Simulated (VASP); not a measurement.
KNaCl2: equation of state with PBE

The system is KNaCl2.

```
K Cl Na
1.0
     2.08632    1.20454    6.94949
    -2.08632    1.20454    6.94949
     0.00000   -2.40908    6.94949
K Cl Na
1 2 1
Direct
  0.50000 0.50000 0.50000
  0.25953 0.25953 0.25953
  0.74047 0.74047 0.74047
  0.00000 0.00000 0.00000
```

The cell comes from a database or a generator and needn't be the stable form of this composition.

```
Program                : VASP 6.6.1
Task                   : equation of state
Functional             : PBE
Potentials or basis    : VASP PAW PBE potentials, release 64 (K_sv, Cl, Na_pv)
Cutoff                 : 520 eV
k mesh                 : 8 × 8 × 8
Occupations            : fermi-dirac, width 0.05 eV
Spin                   : no spin polarisation
Further INCAR settings : ALGO = Normal; EDIFF = 1e-07; NBANDS = 23
```

```yaml
Equilibrium_volume: "27.57 Å³/atom (rough: see the caveat)"
Bulk_modulus_at_fixed_shape_and_positions: 19.5 GPa (rough)
```

Energy against volume, from the lowest point:
```csv
volume (Å³/atom),energy (meV/atom)
24.625,22.09
25.149,13.74
25.673,7.41
26.197,2.90
26.721,0.00
```

All runs of the series together: 45 min on 1 thread of Intel(R) Xeon(R) Platinum 8259CL CPU @ 2.50GHz (Skylake/Cascade Lake), on a shared host.

Caveat: the minimum lies near or beyond the end of the volumes run; the cell was scaled at fixed shape and fractional positions, which overstates the stiffness of a crystal with free parameters, most of all of layers and chains.
